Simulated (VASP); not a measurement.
# Be15C8 (a cell with a defect) (V_Be) in VASP: single point with HSE06

Aim: the single point of Be15C8 (a cell with a defect) (V_Be) with HSE06.

Program: VASP 6.6.1. These are calculated values, not measurements. Logs are shortened: lines on timing, memory, paths and dates and some standing lists are left out, and cuts for length are marked.

## Step 1: The cell of the first run

The cell holds a defect, 23 atoms: a = 6.121 Å, b = 6.121 Å, c = 6.121 Å, α = 60.00°, β = 60.00°, γ = 60.00°.

## Step 2: Single point, HSE06

POSCAR reads:

```
Be15C8
1.0
    0.0000000000      4.3283941192      4.3283941192
    4.3283941192      0.0000000000      4.3283941192
    4.3283941192      4.3283941192      0.0000000000
Be C
15 8
Direct
    0.1572343550      0.1677658784      0.0872511083
    0.4328508455      0.3892886234      0.8135963045
    0.0671508541      0.1509053207      0.6619527798
    0.3611388880      0.9099507532      0.4009120202
    0.1455718021      0.4893229253      0.1796895390
    0.3463599360      0.8751979030      0.9219377498
    0.1588117109      0.6506288549      0.5378524880
    0.8195677156      0.3733244944      0.4305457335
    0.6519841114      0.1409957969      0.0837094304
    0.8999219017      0.4117540522      0.8576281980
    0.6729324476      0.0305769888      0.6126393188
    0.9234023926      0.8580405706      0.2898587885
    0.5743590542      0.5140318617      0.2104465592
    0.8439697194      0.8072921685      0.8901644428
    0.6167606336      0.6554254480      0.6214941597
    0.0333619310      0.0789633522     -0.0301689607
    0.0094366323     -0.0193681660      0.5612344017
   -0.0881188824      0.4811396832      0.0956631043
   -0.0107096662      0.5038210028      0.5053533568
    0.5124031621      0.0514448823     -0.0647545320
    0.5986140487     -0.0151988093      0.4147383392
    0.4498186241      0.5361029688     -0.0167084143
    0.4676878920      0.5750500924      0.5012521863
```

INCAR.step1 reads:

```
SYSTEM = Be15C8
ALGO = Normal
EDIFF = 1E-5
ENCUT = 520
GGA = PE
ISIF = 2
ISMEAR = 0
LASPH = .TRUE.
LREAL = Auto
LUSENCCL = .FALSE.
LWAVE = .TRUE.
NBANDS = 48
NELECT = 64.0
NELM = 80
PREC = Accurate
SIGMA = 0.01
```

INCAR.step2 reads:

```
SYSTEM = Be15C8
ALGO = Normal
EDIFF = 1E-6
ENCUT = 520
GGA = PE
HFSCREEN = 0.2079
ISIF = 2
ISMEAR = 0
ISTART = 1
LASPH = .TRUE.
LCHARG = .TRUE.
LELF = .TRUE.
LHFCALC = .TRUE.
LREAL = Auto
LUSENCCL = .FALSE.
LVHAR = .TRUE.
LWAVE = .FALSE.
NBANDS = 48
NELECT = 64.0
NELM = 80
PREC = Accurate
PRECFOCK = Fast
SIGMA = 0.01
```

KPOINTS reads:

```
k-points
0
G
  1 1 1
  0 0 0
```

Potentials or basis: VASP PAW PBE potentials, release 64 (Be, C).

The run is started by

```sh
> cat potpaw_PBE.64/Be/POTCAR potpaw_PBE.64/C/POTCAR > POTCAR
> cp INCAR.step1 INCAR
> mpirun -np 1 vasp_gam > vasp.out
> cp INCAR.step2 INCAR
> mpirun -np 1 vasp_gam > vasp.out
```

OUTCAR:

```text
SYSTEM = Be15C8
   EDIFF = 1E-6
   ENCUT = 520
   GGA = PE
   HFSCREEN = 0.2079
   ISIF = 2
   ISMEAR = 0
   ISTART = 1
   LASPH = .TRUE.
   LHFCALC = .TRUE.
   LREAL = Auto
   NELECT = 64.0
   NELM = 80
   PREC = Accurate
   PRECFOCK = Fast

 ion  position               nearest neighbor table
   1  0.157  0.168  0.087-  16 1.65  18 1.75  20 1.79   6 2.03  10 2.11   2 2.16   4 2.27   5 2.27

   2  0.433  0.389  0.814-  23 1.63  20 1.70  22 1.74  15 1.97   9 2.12   1 2.16   5 2.20   8 2.36
                             7 2.38
   3  0.067  0.151  0.662-  16 1.63  17 1.68  19 1.78  10 2.02   8 2.08   4 2.19   6 2.33
   4  0.361  0.910  0.401-  23 1.68  21 1.78  17 1.78  15 2.07   7 2.09   3 2.19   1 2.27   9 2.29

   5  0.146  0.489  0.180-  22 1.72  19 1.76  18 1.77   8 2.03   2 2.20  12 2.22   1 2.27
   6  0.346  0.875  0.922-  16 1.65  22 1.73  20 1.86   1 2.03  11 2.19  15 2.27  13 2.33   3 2.33

   7  0.159  0.651  0.538-  23 1.63  19 1.80  17 1.80   4 2.09  12 2.10  10 2.20  14 2.31  13 2.37
                             2 2.38
   8  0.820  0.373  0.431-  18 1.68  23 1.81  19 1.90  17 2.00   5 2.03   3 2.08  15 2.08  13 2.09
                            11 2.23   2 2.36
   9  0.652  0.141  0.084-  21 1.69  20 1.90  16 1.96  22 2.01  12 2.09   2 2.12  10 2.26   4 2.29
                            14 2.36
  10  0.900  0.412  0.858-  16 1.67  18 1.75  19 1.78   3 2.02   1 2.11  13 2.20   7 2.20  15 2.25
                             9 2.26  14 2.37
  11  0.673  0.031  0.613-  21 1.66  20 1.75  17 1.80  14 1.97   6 2.19  12 2.19   8 2.23
  12  0.923  0.858  0.290-  21 1.63  16 1.75  19 1.84   9 2.09   7 2.10  11 2.19   5 2.22  15 2.28

  13  0.574  0.514  0.210-  23 1.73  18 1.75  22 1.82   8 2.09  10 2.20   6 2.33   7 2.37
  14  0.844  0.807  0.890-  18 1.71  17 1.76  20 1.80  11 1.97   7 2.31   9 2.36  10 2.37
  15  0.617  0.655  0.621-  21 1.74  23 1.76  22 1.83  19 1.87   2 1.97   4 2.07   8 2.08  10 2.25
                             6 2.27  12 2.28
  16  0.033  0.079  0.970-   3 1.63   6 1.65   1 1.65  10 1.67  12 1.75   9 1.96
  17  0.009  0.981  0.561-   3 1.68  14 1.76   4 1.78   7 1.80  11 1.80   8 2.00
  18  0.912  0.481  0.096-   8 1.68  14 1.71  10 1.75  13 1.75   1 1.75   5 1.77
  19  0.989  0.504  0.505-   5 1.76   3 1.78  10 1.78   7 1.80  12 1.84  15 1.87   8 1.90
  20  0.512  0.051  0.935-   2 1.70  11 1.75   1 1.79  14 1.80   6 1.86   9 1.90
  21  0.599  0.985  0.415-  12 1.63  11 1.66   9 1.69  15 1.74   4 1.78
  22  0.450  0.536  0.983-   5 1.72   6 1.73   2 1.74  13 1.82  15 1.83   9 2.01
  23  0.468  0.575  0.501-   7 1.63   2 1.63   4 1.68  13 1.73  15 1.76   8 1.81

  LATTYP: Found a face centered cubic cell.
 ALAT       =     8.6567882384

  Lattice vectors:

 A1 = (   0.0000000000,   4.3283941192,   4.3283941192)
 A2 = (   4.3283941192,   0.0000000000,   4.3283941192)
 A3 = (   4.3283941192,   4.3283941192,   0.0000000000)

Analysis of symmetry for initial positions (statically):
=====================================================================
 Subroutine PRICEL returns:
 Original cell was already a primitive cell.

 Routine SETGRP: Setting up the symmetry group for a
 face centered cubic supercell.

 Subroutine GETGRP returns: Found  1 space group operations
 (whereof  1 operations were pure point group operations)
 out of a pool of 48 trial point group operations.

The static configuration has the point symmetry C_1 .

Analysis of symmetry for dynamics (positions and initial velocities):
=====================================================================
 Subroutine PRICEL returns:
 Original cell was already a primitive cell.

 Routine SETGRP: Setting up the symmetry group for a
 face centered cubic supercell.

 Subroutine GETGRP returns: Found  1 space group operations
 (whereof  1 operations were pure point group operations)
 out of a pool of 48 trial point group operations.

The dynamic configuration has the point symmetry C_1 .

 Subroutine INISYM returns: Found  1 space group operations
 (whereof  1 operations are pure point group operations),
 and found     1 'primitive' translations

----------------------------------------------------------------------------------------

                                     Primitive cell

  volume of cell :     162.1849

  direct lattice vectors                    reciprocal lattice vectors
     0.000000000  4.328394119  4.328394119    -0.115516283  0.115516283  0.115516283
     4.328394119  0.000000000  4.328394119     0.115516283 -0.115516283  0.115516283
     4.328394119  4.328394119  0.000000000     0.115516283  0.115516283 -0.115516283

  length of vectors
     6.121273667  6.121273667  6.121273667     0.200080071  0.200080071  0.200080071

  position of ions in fractional coordinates (direct lattice)
     0.157234355  0.167765878  0.087251108
     0.432850845  0.389288623  0.813596305
     0.067150854  0.150905321  0.661952780
     0.361138888  0.909950753  0.400912020
     0.145571802  0.489322925  0.179689539
     0.346359936  0.875197903  0.921937750
[... 15 lines left out ...]
     0.449818624  0.536102969  0.983291586
     0.467687892  0.575050092  0.501252186

  ion indices of the primitive-cell ions
   primitive index   ion index
                 1           1
                 2           2
                 3           3
                 4           4
                 5           5
                 6           6
[... 15 lines left out ...]
                22          22
                23          23

----------------------------------------------------------------------------------------

 KPOINTS: k-points

Automatic generation of k-mesh.
 Grid dimensions read from file:
 generate k-points for:    1    1    1

 Generating k-lattice:

  Cartesian coordinates                     Fractional coordinates (reciprocal lattice)
    -0.115516283  0.115516283  0.115516283     1.000000000  0.000000000  0.000000000
     0.115516283 -0.115516283  0.115516283     0.000000000  1.000000000  0.000000000
     0.115516283  0.115516283 -0.115516283     0.000000000  0.000000000  1.000000000

  Length of vectors
     0.200080071  0.200080071  0.200080071

  Shift w.r.t. Gamma in fractional coordinates (k-lattice)
     0.000000000  0.000000000  0.000000000

 Subroutine IBZKPT returns following result:
 ===========================================

 Found      1 irreducible k-points:

 Following reciprocal coordinates:
            Coordinates               Weight
  0.000000  0.000000  0.000000      1.000000
   k-points           NKPTS =      1   k-points in BZ     NKDIM =      1   number of bands    NBANDS=     48
   number of dos      NEDOS =    301   number of ions     NIONS =     23
   total plane-waves  NPLWV = 110592
   dimension x,y,z NGX =    48 NGY =   48 NGZ =   48
   dimension x,y,z NGXF=    96 NGYF=   96 NGZF=   96
   ions per type =              15   8
   NGX,Y,Z   is equivalent  to a cutoff of  13.04, 13.04, 13.04 a.u.
   NGXF,Y,Z  is equivalent  to a cutoff of  26.07, 26.07, 26.07 a.u.
 SYSTEM =  Be15C8
   PREC   = accura    normal or accurate (medium, high low for compatibility)
   ISTART =      1    job   : 0-new  1-cont  2-samecut
   ICHARG =      0    charge: 1-file 2-atom 10-const
   ISPIN  =      1    spin polarized calculation?
   LNONCOLLINEAR =      F non collinear calculations
   LSORBIT =      F    spin-orbit coupling
   LASPH  =      T    aspherical Exc in radial PAW
   ENCUT  =  520.0 eV  38.22 Ry    6.18 a.u.  11.38 11.38 11.38*2*pi/ulx,y,z
   NELM   =     80;   NELMIN=  2; NELMDL=  0     # of ELM steps
   EDIFF  = 0.1E-05   stopping-criterion for ELM
   LREAL  =      T    real-space projection
   EDIFFG = 0.1E-04   stopping-criterion for IOM
   NSW    =      0    number of steps for IOM
   IBRION =     -1    ionic relax: 0-MD 1-quasi-New 2-CG
   NFREE  =      0    steps in history (QN), initial steepest desc. (CG)
   ISIF   =      2    stress and relaxation
   ISYM   =      3    0-nonsym 1-usesym 2-fastsym
   POTIM  = 0.5000    time-step for ionic-motion
   TEBEG  =    0.0;   TEEND  =   0.0 temperature during run
   PSTRESS=    0.0 pullay stress
   NELECT =      64.0000    total number of electrons
   NUPDOWN=      -1.0000    fix difference up-down
   EMIN   =  10.00;   EMAX   =-10.00  energy-range for DOS
   EFERMI =   0.00;   METHOD = LEGACY
   ISMEAR =     0;   SIGMA  =   0.01  broadening in eV -4-tet -1-fermi 0-gaus
   EFERMI_NEDOS =   21; number of points for ismear=-14 and -15
   IALGO  =     38    algorithm
   IMIX   =      1    mixing-type and parameters
     AMIX     =   0.40;   BMIX     =  1.00
     AMIX_MAG =   1.60;   BMIX_MAG =  1.00
  volume/ion in A,a.u.               =       7.05        47.59
  Fermi-wavevector in a.u.,A,eV,Ry     =   1.200783  2.269152 19.617980  1.441881
  Thomas-Fermi vector in A             =   2.336610
   LORBIT       =      0    0 simple, 1 ext, 2 COOP (PROOUT), +10 PAW based schemes
   GGA     = PE    functional components
   LHFCALC =     T    Hartree Fock is set to
   PRECFOCK=fast      Normal, Fast or Accurate (Low or Medium for compatibility)
   ENCUT4O =  -1.0   cutoff for four orbital integrals eV
   NKREDX  =     1    reduce k-point grid by
   NKREDY  =     1    reduce k-point grid by
   NKREDZ  =     1    reduce k-point grid by
   AEXX    =    0.2500 exact exchange contribution
   HFSCREEN=    0.2079 screening length (either q_TF or 0.3 A-1)
   HFSCREENC=   0.2079 screening length for correlation (either q_TF or 0.3 A-1)
   ENCUTFOCK=  -1.0 apply spherical cutoff to Coloumb kernel
   IVDW    =     0    specifies the selected vdW correction
   LEPSILON=     F    determine dielectric tensor
   LRPA    =     F    only Hartree local field effects (RPA)
 non-spin polarized calculation
 Gauss-broadening in eV      SIGMA  =   0.01
  energy-cutoff  :      520.00
  volume of cell :      162.18
 maximum number of plane-waves:      2191
 NGX is ok and might be reduce to    48
  NGX = 24; NGY = 24; NGZ = 24

 number of electron      64.0000001 magnetization

 Free energy of the ion-electron system (eV)
  ---------------------------------------------------
  ext. energy  EPLUGINS =         0.00000000
  ---------------------------------------------------
  free energy    TOTEN  =      -116.84159374 eV

  energy without entropy =     -116.84159374  energy(sigma->0) =     -116.84159374

 E-fermi :   6.2319     XC(G=0):  -9.2862

 val. band max:        6.1235724503   @ k =   0.0000   0.0000   0.0000
 cond. band min:       8.1848420183   @ k =   0.0000   0.0000   0.0000
 fundamental gap:      2.0612695680
 Fermi energy:         6.2319251083

 k-point     1 :       0.0000    0.0000    0.0000
  band No.  band energies     occupation
      1      -9.7807      2.00000
      2      -6.9110      2.00000
      3      -6.8223      2.00000
      4      -6.6464      2.00000
      5      -6.6162      2.00000
      6      -6.0576      2.00000
[... 36 lines left out ...]
     43      13.3660      0.00000
     44      13.5158      0.00000
 [bands above 44 left out]

------------------------ aborting loop because EDIFF is reached ----------------------------------------

  FORCE on cell =-STRESS in cart. coord.  units (eV):
  Direction    XX          YY          ZZ          XY          YZ          ZX
  --------------------------------------------------------------------------------------
  -------------------------------------------------------------------------------------
  Total       42.9405655     37.0508144     35.0365195     -2.4115383     -4.7497270     -7.0218448
  in kB      424.1973505    366.0142135    346.1155799    -23.8228853    -46.9211707    -69.3667614
  external PRESSURE =     378.7757146 kB  Pullay stress =       0.0000000 kB

 VOLUME and BASIS-vectors are now :
 -----------------------------------------------------------------------------
  energy-cutoff  :      520.00
  volume of cell :      162.18
      direct lattice vectors                 reciprocal lattice vectors
     0.000000000  4.328394119  4.328394119    -0.115516283  0.115516283  0.115516283
     4.328394119  0.000000000  4.328394119     0.115516283 -0.115516283  0.115516283
     4.328394119  4.328394119  0.000000000     0.115516283  0.115516283 -0.115516283

 POSITION                                       TOTAL-FORCE (eV/Angst)
 -----------------------------------------------------------------------------------
      1.10381      1.05823      1.40673        -0.034727     -0.206028     -0.134164
      5.20656      5.39511      3.55854        -0.043335     -0.081677      0.024611
      3.51837      3.15585      0.94383        -0.013856      0.088051     -0.013759
      5.67393      3.29846      5.50178        -0.111881      0.142303     -0.060820
      2.89575      1.40786      2.74807         0.089254     -0.013518      0.056360
      7.77871      5.48969      5.28738        -0.052033     -0.132526     -0.037512
[... 15 lines left out ...]
      6.57654      6.20307      4.26746        -0.009096     -0.042396     -0.009716
      4.65866      4.19395      4.51338         0.102261      0.002020     -0.097868
 -----------------------------------------------------------------------------------
    total drift:                               -0.000988     -0.003869     -0.000469

  FREE ENERGIE OF THE ION-ELECTRON SYSTEM (eV)
  ---------------------------------------------------
  free  energy   TOTEN  =      -116.8415937363 eV

  energy  without entropy=     -116.8415937363  energy(sigma->0) =     -116.84159374
```

It took 82 s on 1 × NVIDIA H100 80GB with 1 thread of AMD EPYC 7R13 (Zen 3), shared host; peak memory 1.3 GiB.

What came out:

| Item | Value |
| --- | --- |
| Free energy | -116.8416 eV |
| Largest force | 0.248 eV/Å |

Forces in eV/Å, atoms in the order of the input:
```
Be  -0.035 -0.206 -0.134
Be  -0.043 -0.082  0.025
Be  -0.014  0.088 -0.014
Be  -0.112  0.142 -0.061
Be   0.089 -0.014  0.056
Be  -0.052 -0.133 -0.038
Be  -0.016  0.136  0.028
Be  -0.009 -0.142  0.079
Be   0.045  0.130 -0.064
Be  -0.055  0.160 -0.112
Be   0.033 -0.127  0.023
Be   0.104 -0.161 -0.156
Be  -0.003  0.098 -0.011
Be   0.092  0.126  0.040
Be  -0.068 -0.098  0.029
C   -0.041 -0.011  0.101
C    0.006 -0.059 -0.062
C    0.046  0.061  0.145
C   -0.078  0.040  0.026
C   -0.067 -0.005  0.076
C    0.084  0.097  0.130
C   -0.009 -0.042 -0.010
C    0.102  0.002 -0.098
```

Levels at points of the mesh, in eV from the Fermi level:
```tsv
k point	band 28	band 29	band 30	band 31	band 32	band 33	band 34	band 35	band 36	band 37
(0.00, 0.00, 0.00)	-1.27	-1.14	-0.68	-0.39	-0.11	1.95	2.81	4.57	4.92	5.27
```

Caveat: the k points lie up to 1.26 Å⁻¹ apart; the cell carries a net charge on a neutralising background, which shifts energy and pressure; the cell is charged against a uniform background, so pressure and absolute levels hang on convention; the PAW data sets were made with another functional, which shifts forces and pressure a little.
